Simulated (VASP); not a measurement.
# CsBrF6 (R-3) in VASP: single point with BLYP+D3(BJ)

Aim: the single point of CsBrF6 with BLYP+D3(BJ).

Program: VASP 6.6.1. These are calculated values, not measurements. Logs are shortened: lines on timing, memory, paths and dates and some standing lists are left out, and cuts for length are marked.

## 1. The cell of the first run

It takes space group R-3 (No. 148, trigonal). Conventional cell: a = 7.918 Å, b = 7.918 Å, c = 8.149 Å, α = 90.00°, β = 90.00°, γ = 120.00°. Within 4.1 Å of Cs (site symmetry -3) lie 12 F at 3.13 to 3.33 Å and 2 Br at 4.07 Å. Within 2.5 Å of Br (site symmetry -3) lie 6 F at 1.92 Å. F (site symmetry 1) has 1 Br at 1.92 Å within 2.5 Å.

## 2. Single point, BLYP+D3(BJ)

The input, INCAR:

```
PREC = Accurate
ENCUT = 520
EDIFF = 1E-6
ISMEAR = 0
SIGMA = 0.02
LREAL = False
LASPH = True
NELM = 60
ALGO = Normal
ISIF = 2
LWAVE = False
LCHARG = False
GGA = B5
ALDAX = 1.0
AGGAX = 1.0
AGGAC = 1.0
ALDAC = 0.0
IVDW = 12
VDW_S6 = 1.0
VDW_S8 = 2.6996
VDW_A1 = 0.4298
VDW_A2 = 4.2359
NBANDS = 39
```

The input, KPOINTS:

```
Automatic mesh
0
Gamma
  6 6 6
```

The input, POSCAR:

```
CsBrF6
1.0
    3.9589010040      2.2856725603      2.7161875118
   -3.9589010040      2.2856725603      2.7161875118
    0.0000000000     -4.5713451207      2.7161875117
Cs Br F
1 1 6
Direct
    0.5000000000      0.5000000000      0.5000000000
    0.0000000000      0.0000000000      0.0000000000
    0.0783924812      0.8112870202      0.6966846349
    0.6966846349      0.0783924812      0.8112870202
    0.8112870202      0.6966846349      0.0783924812
    0.9216075188      0.1887129798      0.3033153651
    0.3033153651      0.9216075188      0.1887129798
    0.1887129798      0.3033153651      0.9216075188
```

Potentials or basis: VASP PAW PBE potentials, release 64 (Cs_sv, Br, F).

Started as:

```bash
cat potpaw_PBE.64/Cs_sv/POTCAR potpaw_PBE.64/Br/POTCAR potpaw_PBE.64/F/POTCAR > POTCAR
mpirun -np 1 vasp_std > vasp.out
```

OUTCAR:

```text
PREC = Accurate
   ENCUT = 520
   EDIFF = 1E-6
   ISMEAR = 0
   LREAL = False
   LASPH = True
   NELM = 60
   ISIF = 2
   GGA = B5
   IVDW = 12
 IVDW          = 12

 ion  position               nearest neighbor table
   1  0.500  0.500  0.500-
   2  0.000  0.000  0.000-   5 1.92   8 1.92   6 1.92   3 1.92   7 1.92   4 1.92
   3  0.078  0.811  0.697-   2 1.92
   4  0.697  0.078  0.811-   2 1.92
   5  0.811  0.697  0.078-   2 1.92
   6  0.922  0.189  0.303-   2 1.92
   7  0.303  0.922  0.189-   2 1.92
   8  0.189  0.303  0.922-   2 1.92

  LATTYP: Found a trigonal (rhomboedric) cell.
 ALAT       =     5.3174120408
 COS(alpha) =    -0.1086096388

  Lattice vectors:

 A1 = (   3.9589010040,   2.2856725603,   2.7161875118)
 A2 = (  -3.9589010040,   2.2856725603,   2.7161875118)
 A3 = (   0.0000000000,  -4.5713451207,   2.7161875117)

Analysis of symmetry for initial positions (statically):
=====================================================================
 Subroutine PRICEL returns:
 Original cell was already a primitive cell.

 Routine SETGRP: Setting up the symmetry group for a
 trigonal (rhombohedral) supercell.

 Subroutine GETGRP returns: Found  6 space group operations
 (whereof  6 operations were pure point group operations)
 out of a pool of 12 trial point group operations.

The static configuration has the point symmetry S_6 .

Analysis of symmetry for dynamics (positions and initial velocities):
=====================================================================
 Subroutine PRICEL returns:
 Original cell was already a primitive cell.

 Routine SETGRP: Setting up the symmetry group for a
 trigonal (rhombohedral) supercell.

 Subroutine GETGRP returns: Found  6 space group operations
 (whereof  6 operations were pure point group operations)
 out of a pool of 12 trial point group operations.

The dynamic configuration has the point symmetry S_6 .

 Subroutine INISYM returns: Found  6 space group operations
 (whereof  6 operations are pure point group operations),
 and found     1 'primitive' translations

----------------------------------------------------------------------------------------

                                     Primitive cell

  volume of cell :     147.4686

  direct lattice vectors                    reciprocal lattice vectors
     3.958901004  2.285672560  2.716187512     0.126297677  0.072917998  0.122721032
    -3.958901004  2.285672560  2.716187512    -0.126297677  0.072917998  0.122721032
     0.000000000 -4.571345121  2.716187512     0.000000000 -0.145835996  0.122721032

  length of vectors
     5.317412041  5.317412041  5.317412041     0.190600601  0.190600601  0.190600601

  position of ions in fractional coordinates (direct lattice)
     0.500000000  0.500000000  0.500000000
     0.000000000  0.000000000  0.000000000
     0.078392481  0.811287020  0.696684635
     0.696684635  0.078392481  0.811287020
     0.811287020  0.696684635  0.078392481
     0.921607519  0.188712980  0.303315365
     0.303315365  0.921607519  0.188712980
     0.188712980  0.303315365  0.921607519

  ion indices of the primitive-cell ions
   primitive index   ion index
                 1           1
                 2           2
                 3           3
                 4           4
                 5           5
                 6           6
                 7           7
                 8           8

----------------------------------------------------------------------------------------

 KPOINTS: Automatic mesh

Automatic generation of k-mesh.
 Grid dimensions read from file:
 generate k-points for:    6    6    6

 Generating k-lattice:

  Cartesian coordinates                     Fractional coordinates (reciprocal lattice)
     0.021049613  0.012153000  0.020453505     0.166666667  0.000000000  0.000000000
    -0.021049613  0.012153000  0.020453505     0.000000000  0.166666667  0.000000000
     0.000000000 -0.024305999  0.020453505    -0.000000000 -0.000000000  0.166666667

  Length of vectors
     0.031766767  0.031766767  0.031766767

  Shift w.r.t. Gamma in fractional coordinates (k-lattice)
     0.000000000  0.000000000  0.000000000

 Subroutine IBZKPT returns following result:
 ===========================================

 Found     40 irreducible k-points:

 Following reciprocal coordinates:
            Coordinates               Weight
  0.000000  0.000000  0.000000      1.000000
  0.166667  0.000000  0.000000      6.000000
  0.333333  0.000000  0.000000      6.000000
  0.500000  0.000000 -0.000000      3.000000
  0.166667  0.166667  0.000000      6.000000
  0.333333  0.166667 -0.000000      6.000000
[... 16 lines left out ...]
  0.333333  0.333333  0.166667      6.000000
  0.500000  0.333333  0.166667      6.000000
 [... further k-points ...]
   k-points           NKPTS =     40   k-points in BZ     NKDIM =     40   number of bands    NBANDS=     39
   number of dos      NEDOS =    301   number of ions     NIONS =      8
   total plane-waves  NPLWV =  64000
   dimension x,y,z NGX =    40 NGY =   40 NGZ =   40
   dimension x,y,z NGXF=    80 NGYF=   80 NGZF=   80
   ions per type =               1   1   6
   NGX,Y,Z   is equivalent  to a cutoff of  12.51, 12.51, 12.51 a.u.
   NGXF,Y,Z  is equivalent  to a cutoff of  25.01, 25.01, 25.01 a.u.
 SYSTEM =  unknown system
   PREC   = accura    normal or accurate (medium, high low for compatibility)
   ISTART =      0    job   : 0-new  1-cont  2-samecut
   ICHARG =      2    charge: 1-file 2-atom 10-const
   ISPIN  =      1    spin polarized calculation?
   LNONCOLLINEAR =      F non collinear calculations
   LSORBIT =      F    spin-orbit coupling
   LASPH  =      T    aspherical Exc in radial PAW
   ENCUT  =  520.0 eV  38.22 Ry    6.18 a.u.   9.89  9.89  9.89*2*pi/ulx,y,z
   NELM   =     60;   NELMIN=  2; NELMDL= -5     # of ELM steps
   EDIFF  = 0.1E-05   stopping-criterion for ELM
   LREAL  =      F    real-space projection
   EDIFFG = 0.1E-04   stopping-criterion for IOM
   NSW    =      0    number of steps for IOM
   IBRION =     -1    ionic relax: 0-MD 1-quasi-New 2-CG
   NFREE  =      0    steps in history (QN), initial steepest desc. (CG)
   ISIF   =      2    stress and relaxation
   ISYM   =      2    0-nonsym 1-usesym 2-fastsym
   POTIM  = 0.5000    time-step for ionic-motion
   TEBEG  =    0.0;   TEEND  =   0.0 temperature during run
   PSTRESS=    0.0 pullay stress
   NELECT =      58.0000    total number of electrons
   NUPDOWN=      -1.0000    fix difference up-down
   EMIN   =  10.00;   EMAX   =-10.00  energy-range for DOS
   EFERMI =   0.00;   METHOD = LEGACY
   ISMEAR =     0;   SIGMA  =   0.02  broadening in eV -4-tet -1-fermi 0-gaus
   EFERMI_NEDOS =   21; number of points for ismear=-14 and -15
   IALGO  =     38    algorithm
   IMIX   =      4    mixing-type and parameters
     AMIX     =   0.40;   BMIX     =  1.00
     AMIX_MAG =   1.60;   BMIX_MAG =  1.00
  volume/ion in A,a.u.               =      18.43       124.40
  Fermi-wavevector in a.u.,A,eV,Ry     =   1.199456  2.266643 19.574626  1.438694
  Thomas-Fermi vector in A             =   2.335318
   LORBIT       =      0    0 simple, 1 ext, 2 COOP (PROOUT), +10 PAW based schemes
   GGA     = B5    functional components
   LHFCALC =     F    Hartree Fock is set to
   AEXX    =    0.0000 exact exchange contribution
   IVDW    =    12    specifies the selected vdW correction
   LEPSILON=     F    determine dielectric tensor
   LRPA    =     F    only Hartree local field effects (RPA)
 non-spin polarized calculation
 Gauss-broadening in eV      SIGMA  =   0.02
  energy-cutoff  :      520.00
  volume of cell :      147.47
 maximum number of plane-waves:      4006
   NGX = 19   NGY = 19   NGZ = 19

 number of electron      57.9999993 magnetization

 Free energy of the ion-electron system (eV)
  ---------------------------------------------------
  ext. energy  EPLUGINS =         0.00000000
  ---------------------------------------------------
  free energy    TOTEN  =       -24.38538801 eV

  energy without entropy =      -24.38538801  energy(sigma->0) =      -24.38538801

 E-fermi :  -2.1582     XC(G=0):  -8.1442

 val. band max:       -2.3331248548   @ k =   0.5000   0.0000  -0.0000
 cond. band min:       1.5756867344   @ k =   0.5000   0.0000  -0.0000
 fundamental gap:      3.9088115892
 Fermi energy:        -2.1581612020

 k-point     1 :       0.0000    0.0000    0.0000
  band No.  band energies     occupation
      1     -24.9834      2.00000
      2     -23.2493      2.00000
      3     -23.2174      2.00000
      4     -23.2174      2.00000
      5     -22.8265      2.00000
      6     -22.8265      2.00000
[... 31 lines left out ...]
     38       8.9271      0.00000
     39      11.5029      0.00000

 k-point     2 :       0.1667    0.0000    0.0000
  band No.  band energies     occupation
      1     -24.9754      2.00000
      2     -23.2585      2.00000
      3     -23.2252      2.00000
      4     -23.2135      2.00000
      5     -22.8286      2.00000
      6     -22.8243      2.00000
[... 31 lines left out ...]
     38       8.9375      0.00000
     39      10.8970      0.00000

 k-point     3 :       0.3333    0.0000    0.0000
  band No.  band energies     occupation
      1     -24.9594      2.00000
      2     -23.2870      2.00000
      3     -23.2309      2.00000
      4     -23.2055      2.00000
      5     -22.8332      2.00000
      6     -22.8208      2.00000
[... 832 lines left out ...]
 k-point    23 :       0.3333    0.3333    0.1667
  band No.  band energies     occupation
      1     -24.9299      2.00000
      2     -23.2962      2.00000
      3     -23.2503      2.00000
      4     -23.2182      2.00000
      5     -22.8367      2.00000
      6     -22.8239      2.00000
[... 31 lines left out ...]
     38       8.5624      0.00000
     39      10.3914      0.00000

 k-point    24 :       0.5000    0.3333    0.1667
  band No.  band energies     occupation
      1     -24.9240      2.00000
      2     -23.2996      2.00000
      3     -23.2547      2.00000
      4     -23.2124      2.00000
      5     -22.8436      2.00000
      6     -22.8248      2.00000
[... 31 lines left out ...]
     38       9.4313      0.00000
     39       9.5248      0.00000

 [... further k-points ...]

------------------------ aborting loop because EDIFF is reached ----------------------------------------

 Edisp (eV)   -1.51396

 E8    (eV) :    -1.0678

  FORCE on cell =-STRESS in cart. coord.  units (eV):
  Direction    XX          YY          ZZ          XY          YZ          ZX
  --------------------------------------------------------------------------------------
  -------------------------------------------------------------------------------------
  Total      -0.01829    -0.01829     0.02644    -0.00000    -0.00000    -0.00000
  in kB      -0.19870    -0.19870     0.28721    -0.00000    -0.00000    -0.00000
  external pressure =       -0.04 kB  Pullay stress =        0.00 kB

 VOLUME and BASIS-vectors are now :
 -----------------------------------------------------------------------------
  energy-cutoff  :      520.00
  volume of cell :      147.47
      direct lattice vectors                 reciprocal lattice vectors
     3.958901004  2.285672560  2.716187512     0.126297677  0.072917998  0.122721032
    -3.958901004  2.285672560  2.716187512    -0.126297677  0.072917998  0.122721032
     0.000000000 -4.571345121  2.716187512     0.000000000 -0.145835996  0.122721032

 POSITION                                       TOTAL-FORCE (eV/Angst)
 -----------------------------------------------------------------------------------
      0.00000     -0.00000      4.07428        -0.000000     -0.000000      0.000000
      0.00000      0.00000      0.00000        -0.000000     -0.000000      0.000000
     -2.90146     -1.15127      4.30886         0.039654      0.042098     -0.041033
      2.44776     -1.93710      4.30886        -0.056285      0.013292     -0.041033
      0.45370      3.08837      4.30886         0.016631     -0.055391     -0.041033
      2.90146      1.15127      3.83970        -0.039654     -0.042098      0.041033
     -2.44776      1.93710      3.83970         0.056285     -0.013292      0.041033
     -0.45370     -3.08837      3.83970        -0.016631      0.055391      0.041033
 -----------------------------------------------------------------------------------
    total drift:                               -0.000000      0.000000      0.000000

  FREE ENERGIE OF THE ION-ELECTRON SYSTEM (eV)
  ---------------------------------------------------
  free  energy   TOTEN  =       -25.8993516760 eV

  energy  without entropy=      -25.8993516760  energy(sigma->0) =      -25.89935168
```

Wall time 3.1 min (1 thread of Intel Xeon Platinum 8259CL at 2.50GHz (Skylake/Cascade Lake), shared host); peak memory 0.36 GiB.

Results:

* Free energy: -25.8994 eV
* Pressure: 0.0 GPa
* Largest force: 0.071 eV/Å
* Band gap on the k mesh: 3.91 eV
* Dispersion energy per atom: -0.189 eV

Forces on the atoms (eV/Å):
```
Cs   0.000  0.000  0.000
Br   0.000  0.000  0.000
F    0.040  0.042 -0.041
F   -0.056  0.013 -0.041
F    0.017 -0.055 -0.041
F   -0.040 -0.042  0.041
F    0.056 -0.013  0.041
F   -0.017  0.055  0.041
```

Caveat: the PAW data sets were made with another functional, which shifts forces and pressure a little; spin-orbit coupling is left out, which moves the levels of the heavy elements.
